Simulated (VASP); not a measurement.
# Li2BiO3 (Cmmm) in VASP: a series of runs

The runs below take Li2BiO3 through single point, with PBEsol.

All numbers are computed with VASP 6.6.1; they aren't measurements. Logs are shortened: lines on timing, memory, paths and dates and some standing lists are left out, and cuts for length are marked.

### Step 1. The cell of the first run

It takes space group Cmmm (No. 65, orthorhombic). The conventional cell has a = 4.386 Å, b = 9.631 Å, c = 3.363 Å, α = 90.00°, β = 90.00°, γ = 90.00°. Li (site symmetry m2m) has 5 O at 1.74 to 2.24 Å within 2.3 Å. Within 2.9 Å of Bi (site symmetry mmm) lie 6 O at 2.19 to 2.32 Å. Within 2.4 Å of O (site symmetry m2m) lie 3 Li at 1.74 to 2.20 Å and 2 Bi at 2.32 Å. O (site symmetry mmm) has 2 Bi at 2.19 Å and 4 Li at 2.24 Å within 2.9 Å.

### Step 2. Single point, PBEsol (strained)

File INCAR:

```
PREC = Accurate
ENCUT = 520
EDIFF = 1E-6
ISMEAR = 0
SIGMA = 0.1
LREAL = False
LASPH = True
NELM = 100
ALGO = Normal
ISIF = 2
LWAVE = False
LCHARG = False
GGA = PS
NBANDS = 28
```

File KPOINTS:

```
regular mesh
0
Gamma
  10 10 10
```

File POSCAR:

```
Li2BiO3
1.0
    2.1931304651     -4.8154393862      0.0000000000
    2.1931304651      4.8154393862      0.0000000000
    0.0000000000      0.0000000000      3.3627963852
Li Bi O
2 1 3
Direct
    0.6540733659      0.3459266341      0.5000000000
    0.3459266341      0.6540733659      0.5000000000
    0.0000000000      0.0000000000      0.0000000000
    0.1654811871      0.8345188129      0.5000000000
    0.8345188129      0.1654811871      0.5000000000
    0.5000000000      0.5000000000      0.0000000000
```

Potentials or basis: VASP PAW PBE potentials, release 64 (Li_sv, Bi_d, O).

The run is started by

```
> cat potpaw_PBE.64/Li_sv/POTCAR potpaw_PBE.64/Bi_d/POTCAR potpaw_PBE.64/O/POTCAR > POTCAR
> mpirun -np 1 vasp_std > vasp.out
```

OUTCAR:

```text
PREC = Accurate
   ENCUT = 520
   EDIFF = 1E-6
   ISMEAR = 0
   LREAL = False
   LASPH = True
   NELM = 100
   ISIF = 2
   GGA = PS

 ion  position               nearest neighbor table
   1  0.654  0.346  0.500-   5 1.74   4 2.20   4 2.20   6 2.24   6 2.24   3 3.14   3 3.14   3 3.14
                             3 3.14
   2  0.346  0.654  0.500-   4 1.74   5 2.20   5 2.20   6 2.24   6 2.24   3 3.14   3 3.14   3 3.14
                             3 3.14
   3  0.000  0.000  0.000-   6 2.19   6 2.19   4 2.32   4 2.32   5 2.32   5 2.32   2 3.14   2 3.14
                             1 3.14   1 3.14   1 3.14   2 3.14   2 3.14   1 3.14
   4  0.165  0.835  0.500-   2 1.74   1 2.20   1 2.20   3 2.32   3 2.32
   5  0.835  0.165  0.500-   1 1.74   2 2.20   2 2.20   3 2.32   3 2.32
   6  0.500  0.500  0.000-   3 2.19   3 2.19   1 2.24   1 2.24   2 2.24   2 2.24

  LATTYP: Found a base centered orthorhombic cell.
 ALAT       =     4.3862609302
 B/A-ratio  =     2.1956921683
 C/A-ratio  =     0.7666658319

  Lattice vectors:

 A1 = (   2.1931304651,  -4.8154393862,   0.0000000000)
 A2 = (   2.1931304651,   4.8154393862,   0.0000000000)
 A3 = (   0.0000000000,   0.0000000000,   3.3627963852)

Analysis of symmetry for initial positions (statically):
=====================================================================
 Subroutine PRICEL returns:
 Original cell was already a primitive cell.

 Routine SETGRP: Setting up the symmetry group for a
 base centered orthorhombic supercell.

 Subroutine GETGRP returns: Found  8 space group operations
 (whereof  8 operations were pure point group operations)
 out of a pool of  8 trial point group operations.

The static configuration has the point symmetry D_2h.

Analysis of symmetry for dynamics (positions and initial velocities):
=====================================================================
 Subroutine PRICEL returns:
 Original cell was already a primitive cell.

 Routine SETGRP: Setting up the symmetry group for a
 base centered orthorhombic supercell.

 Subroutine GETGRP returns: Found  8 space group operations
 (whereof  8 operations were pure point group operations)
 out of a pool of  8 trial point group operations.

The dynamic configuration has the point symmetry D_2h.

 Subroutine INISYM returns: Found  8 space group operations
 (whereof  8 operations are pure point group operations),
 and found     1 'primitive' translations

----------------------------------------------------------------------------------------

                                     Primitive cell

  volume of cell :      71.0282

  direct lattice vectors                    reciprocal lattice vectors
     2.193130465 -4.815439386  0.000000000     0.227984613 -0.103832685  0.000000000
     2.193130465  4.815439386  0.000000000     0.227984613  0.103832685  0.000000000
     0.000000000  0.000000000  3.362796385     0.000000000  0.000000000  0.297371558

  length of vectors
     5.291339879  5.291339879  3.362796385     0.250515888  0.250515888  0.297371558

  position of ions in fractional coordinates (direct lattice)
     0.654073366  0.345926634  0.500000000
     0.345926634  0.654073366  0.500000000
     0.000000000  0.000000000  0.000000000
     0.165481187  0.834518813  0.500000000
     0.834518813  0.165481187  0.500000000
     0.500000000  0.500000000  0.000000000

  ion indices of the primitive-cell ions
   primitive index   ion index
                 1           1
                 2           2
                 3           3
                 4           4
                 5           5
                 6           6

----------------------------------------------------------------------------------------

 KPOINTS: regular mesh

Automatic generation of k-mesh.
 Grid dimensions read from file:
 generate k-points for:   10   10   10

 Generating k-lattice:

  Cartesian coordinates                     Fractional coordinates (reciprocal lattice)
     0.022798461 -0.010383268  0.000000000     0.100000000  0.000000000  0.000000000
     0.022798461  0.010383268  0.000000000     0.000000000  0.100000000  0.000000000
     0.000000000  0.000000000  0.029737156     0.000000000  0.000000000  0.100000000

  Length of vectors
     0.025051589  0.025051589  0.029737156

  Shift w.r.t. Gamma in fractional coordinates (k-lattice)
     0.000000000  0.000000000  0.000000000

 Subroutine IBZKPT returns following result:
 ===========================================

 Found    186 irreducible k-points:

 Following reciprocal coordinates:
            Coordinates               Weight
  0.000000  0.000000  0.000000      1.000000
  0.100000  0.000000  0.000000      4.000000
  0.200000  0.000000  0.000000      4.000000
  0.300000 -0.000000  0.000000      4.000000
  0.400000 -0.000000  0.000000      4.000000
  0.500000 -0.000000  0.000000      2.000000
[... 16 lines left out ...]
  0.300000  0.300000  0.000000      2.000000
  0.400000  0.300000  0.000000      4.000000
 [... further k-points ...]
   k-points           NKPTS =    186   k-points in BZ     NKDIM =    186   number of bands    NBANDS=     28
   number of dos      NEDOS =    301   number of ions     NIONS =      6
   total plane-waves  NPLWV =  44800
   dimension x,y,z NGX =    40 NGY =   40 NGZ =   28
   dimension x,y,z NGXF=    80 NGYF=   80 NGZF=   56
   ions per type =               2   1   3
   NGX,Y,Z   is equivalent  to a cutoff of  12.57, 12.57, 13.84 a.u.
   NGXF,Y,Z  is equivalent  to a cutoff of  25.13, 25.13, 27.68 a.u.
 SYSTEM =  unknown system
   PREC   = accura    normal or accurate (medium, high low for compatibility)
   ISTART =      0    job   : 0-new  1-cont  2-samecut
   ICHARG =      2    charge: 1-file 2-atom 10-const
   ISPIN  =      1    spin polarized calculation?
   LNONCOLLINEAR =      F non collinear calculations
   LSORBIT =      F    spin-orbit coupling
   LASPH  =      T    aspherical Exc in radial PAW
   ENCUT  =  520.0 eV  38.22 Ry    6.18 a.u.   9.84  9.84  6.25*2*pi/ulx,y,z
   NELM   =    100;   NELMIN=  2; NELMDL= -5     # of ELM steps
   EDIFF  = 0.1E-05   stopping-criterion for ELM
   LREAL  =      F    real-space projection
   EDIFFG = 0.1E-04   stopping-criterion for IOM
   NSW    =      0    number of steps for IOM
   IBRION =     -1    ionic relax: 0-MD 1-quasi-New 2-CG
   NFREE  =      0    steps in history (QN), initial steepest desc. (CG)
   ISIF   =      2    stress and relaxation
   ISYM   =      2    0-nonsym 1-usesym 2-fastsym
   POTIM  = 0.5000    time-step for ionic-motion
   TEBEG  =    0.0;   TEEND  =   0.0 temperature during run
   PSTRESS=    0.0 pullay stress
   NELECT =      39.0000    total number of electrons
   NUPDOWN=      -1.0000    fix difference up-down
   EMIN   =  10.00;   EMAX   =-10.00  energy-range for DOS
   EFERMI =   0.00;   METHOD = LEGACY
   ISMEAR =     0;   SIGMA  =   0.10  broadening in eV -4-tet -1-fermi 0-gaus
   EFERMI_NEDOS =   21; number of points for ismear=-14 and -15
   IALGO  =     38    algorithm
   IMIX   =      4    mixing-type and parameters
     AMIX     =   0.40;   BMIX     =  1.00
     AMIX_MAG =   1.60;   BMIX_MAG =  1.00
  volume/ion in A,a.u.               =      11.84        79.89
  Fermi-wavevector in a.u.,A,eV,Ry     =   1.340559  2.533290 24.451022  1.797099
  Thomas-Fermi vector in A             =   2.468863
   LORBIT       =      0    0 simple, 1 ext, 2 COOP (PROOUT), +10 PAW based schemes
   GGA     = PS    functional components
   LHFCALC =     F    Hartree Fock is set to
   AEXX    =    0.0000 exact exchange contribution
   IVDW    =     0    specifies the selected vdW correction
   LEPSILON=     F    determine dielectric tensor
   LRPA    =     F    only Hartree local field effects (RPA)
 non-spin polarized calculation
 Gauss-broadening in eV      SIGMA  =   0.10
  energy-cutoff  :      520.00
  volume of cell :       71.03
 maximum number of plane-waves:      1936
   NGX = 19   NGY = 19   NGZ = 13

 number of electron      38.9999996 magnetization

 Free energy of the ion-electron system (eV)
  ---------------------------------------------------
  ext. energy  EPLUGINS =         0.00000000
  ---------------------------------------------------
  free energy    TOTEN  =       -32.67492941 eV

  energy without entropy =      -32.66627294  energy(sigma->0) =      -32.67060118

 E-fermi :   4.3742     XC(G=0): -10.3144

 val. band max:        4.3676275147   @ k =   0.5000   0.2000   0.1000
 cond. band min:       4.3797164546   @ k =   0.5000   0.4000   0.3000
 fundamental gap:      0.0120889399
 Fermi energy:         4.3742040619

 k-point     1 :       0.0000    0.0000    0.0000
  band No.  band energies     occupation
      1     -38.7968      2.00000
      2     -38.7712      2.00000
      3     -18.5503      2.00000
      4     -18.1762      2.00000
      5     -18.0962      2.00000
      6     -18.0696      2.00000
[... 20 lines left out ...]
     27      15.7899      0.00000
     28      17.0502      0.00000

 k-point     2 :       0.1000    0.0000    0.0000
  band No.  band energies     occupation
      1     -38.7962      2.00000
      2     -38.7718      2.00000
      3     -18.5313      2.00000
      4     -18.1749      2.00000
      5     -18.0971      2.00000
      6     -18.0705      2.00000
[... 20 lines left out ...]
     27      15.8570      0.00000
     28      16.8711      0.00000

 k-point     3 :       0.2000    0.0000    0.0000
  band No.  band energies     occupation
      1     -38.7944      2.00000
      2     -38.7735      2.00000
      3     -18.4812      2.00000
      4     -18.1709      2.00000
      5     -18.0992      2.00000
      6     -18.0726      2.00000
[... 20 lines left out ...]
     27      16.0201      0.00000
     28      16.5194      0.00000

 k-point     4 :       0.3000   -0.0000    0.0000
  band No.  band energies     occupation
      1     -38.7918      2.00000
      2     -38.7760      2.00000
      3     -18.4197      2.00000
      4     -18.1635      2.00000
      5     -18.1019      2.00000
      6     -18.0753      2.00000
[... 20 lines left out ...]
     27      15.9747      0.00000
     28      16.2053      0.00000

 k-point     5 :       0.4000   -0.0000    0.0000
  band No.  band energies     occupation
      1     -38.7887      2.00000
      2     -38.7790      2.00000
      3     -18.3716      2.00000
      4     -18.1543      2.00000
      5     -18.1041      2.00000
      6     -18.0775      2.00000
[... 20 lines left out ...]
     27      15.1867      0.00000
     28      16.0077      0.00000

 k-point     6 :       0.5000   -0.0000    0.0000
  band No.  band energies     occupation
      1     -38.7868      2.00000
      2     -38.7809      2.00000
      3     -18.3540      2.00000
      4     -18.1495      2.00000
      5     -18.1049      2.00000
      6     -18.0783      2.00000
[... 463 lines left out ...]
      5     -18.0966      2.00000
      6     -18.0705      2.00000
[... 20 lines left out ...]
     27      15.6359      0.00000
     28      16.8119      0.00000

 k-point    22 :      -0.2000    0.2000    0.0000
  band No.  band energies     occupation
      1     -38.7952      2.00000
      2     -38.7730      2.00000
      3     -18.5495      2.00000
      4     -18.1759      2.00000
      5     -18.0959      2.00000
      6     -18.0696      2.00000
[... 20 lines left out ...]
     27      15.5516      0.00000
     28      16.9735      0.00000

 k-point    23 :       0.3000    0.3000    0.0000
  band No.  band energies     occupation
      1     -38.7839      2.00000
      2     -38.7838      2.00000
      3     -18.3710      2.00000
      4     -18.1539      2.00000
      5     -18.1039      2.00000
      6     -18.0775      2.00000
[... 20 lines left out ...]
     27      15.3356      0.00000
     28      15.5844      0.00000

 k-point    24 :       0.4000    0.3000    0.0000
  band No.  band energies     occupation
      1     -38.7870      2.00000
      2     -38.7808      2.00000
      3     -18.4185      2.00000
      4     -18.1629      2.00000
      5     -18.1014      2.00000
      6     -18.0753      2.00000
[... 20 lines left out ...]
     27      15.1188      0.00000
     28      15.9596      0.00000

 [... further k-points ...]

------------------------ aborting loop because EDIFF is reached ----------------------------------------

  FORCE on cell =-STRESS in cart. coord.  units (eV):
  Direction    XX          YY          ZZ          XY          YZ          ZX
  --------------------------------------------------------------------------------------
  -------------------------------------------------------------------------------------
  Total        1.0417442      0.2304142     -1.5582223     -0.0000000      0.0000000      0.0000000
  in kB       23.4985317      5.1974318    -35.1486828     -0.0000000      0.0000000      0.0000000
  external PRESSURE =      -2.1509064 kB  Pullay stress =       0.0000000 kB

 VOLUME and BASIS-vectors are now :
 -----------------------------------------------------------------------------
  energy-cutoff  :      520.00
  volume of cell :       71.03
      direct lattice vectors                 reciprocal lattice vectors
     2.193130465 -4.815439386  0.000000000     0.227984613 -0.103832685  0.000000000
     2.193130465  4.815439386  0.000000000     0.227984613  0.103832685  0.000000000
     0.000000000  0.000000000  3.362796385     0.000000000  0.000000000  0.297371558

 POSITION                                       TOTAL-FORCE (eV/Angst)
 -----------------------------------------------------------------------------------
      2.19313     -1.48386      1.68140         0.000000      0.598001     -0.000000
      2.19313      1.48386      1.68140         0.000000     -0.598001      0.000000
      0.00000      0.00000      0.00000        -0.000000      0.000000      0.000000
      2.19313      3.22171      1.68140         0.000000      2.591155      0.000000
      2.19313     -3.22171      1.68140         0.000000     -2.591155      0.000000
      2.19313      0.00000      0.00000         0.000000      0.000000      0.000000
 -----------------------------------------------------------------------------------
    total drift:                                0.000000     -0.000000     -0.000000

  FREE ENERGIE OF THE ION-ELECTRON SYSTEM (eV)
  ---------------------------------------------------
  free  energy   TOTEN  =       -32.6749294132 eV

  energy  without entropy=      -32.6662729391  energy(sigma->0) =      -32.67060118
```

Run time: 15 min. Hardware: 1 thread of AMD EPYC 7R13, shared host; peak memory 0.4 GiB.

What came out:

```
Free energy            : -32.6749 eV
Largest force          : 2.591 eV/Å
Band gap on the k mesh : zero (an odd number of electrons rules out a gap without spin polarisation)
```

Forces in eV/Å, atoms in the order of the input:
```
Li   0.000  0.598  0.000
Li   0.000 -0.598  0.000
Bi   0.000  0.000  0.000
O    0.000  2.591  0.000
O    0.000 -2.591  0.000
O    0.000  0.000  0.000
```

Caveat: the cell differs from its parent crystal (strained); the cutoff is under 1.25 times the usual one of these potentials, so pressure, stress and relaxed cells hold a basis-set (Pulay) error; the PAW data sets were made with another functional, which shifts forces and pressure a little; spin-orbit coupling is left out, which moves the levels of the heavy elements; an odd number of electrons without spin polarisation forces a metal; a magnetic or distorted state may lie lower.

[end of part 1 of 2]
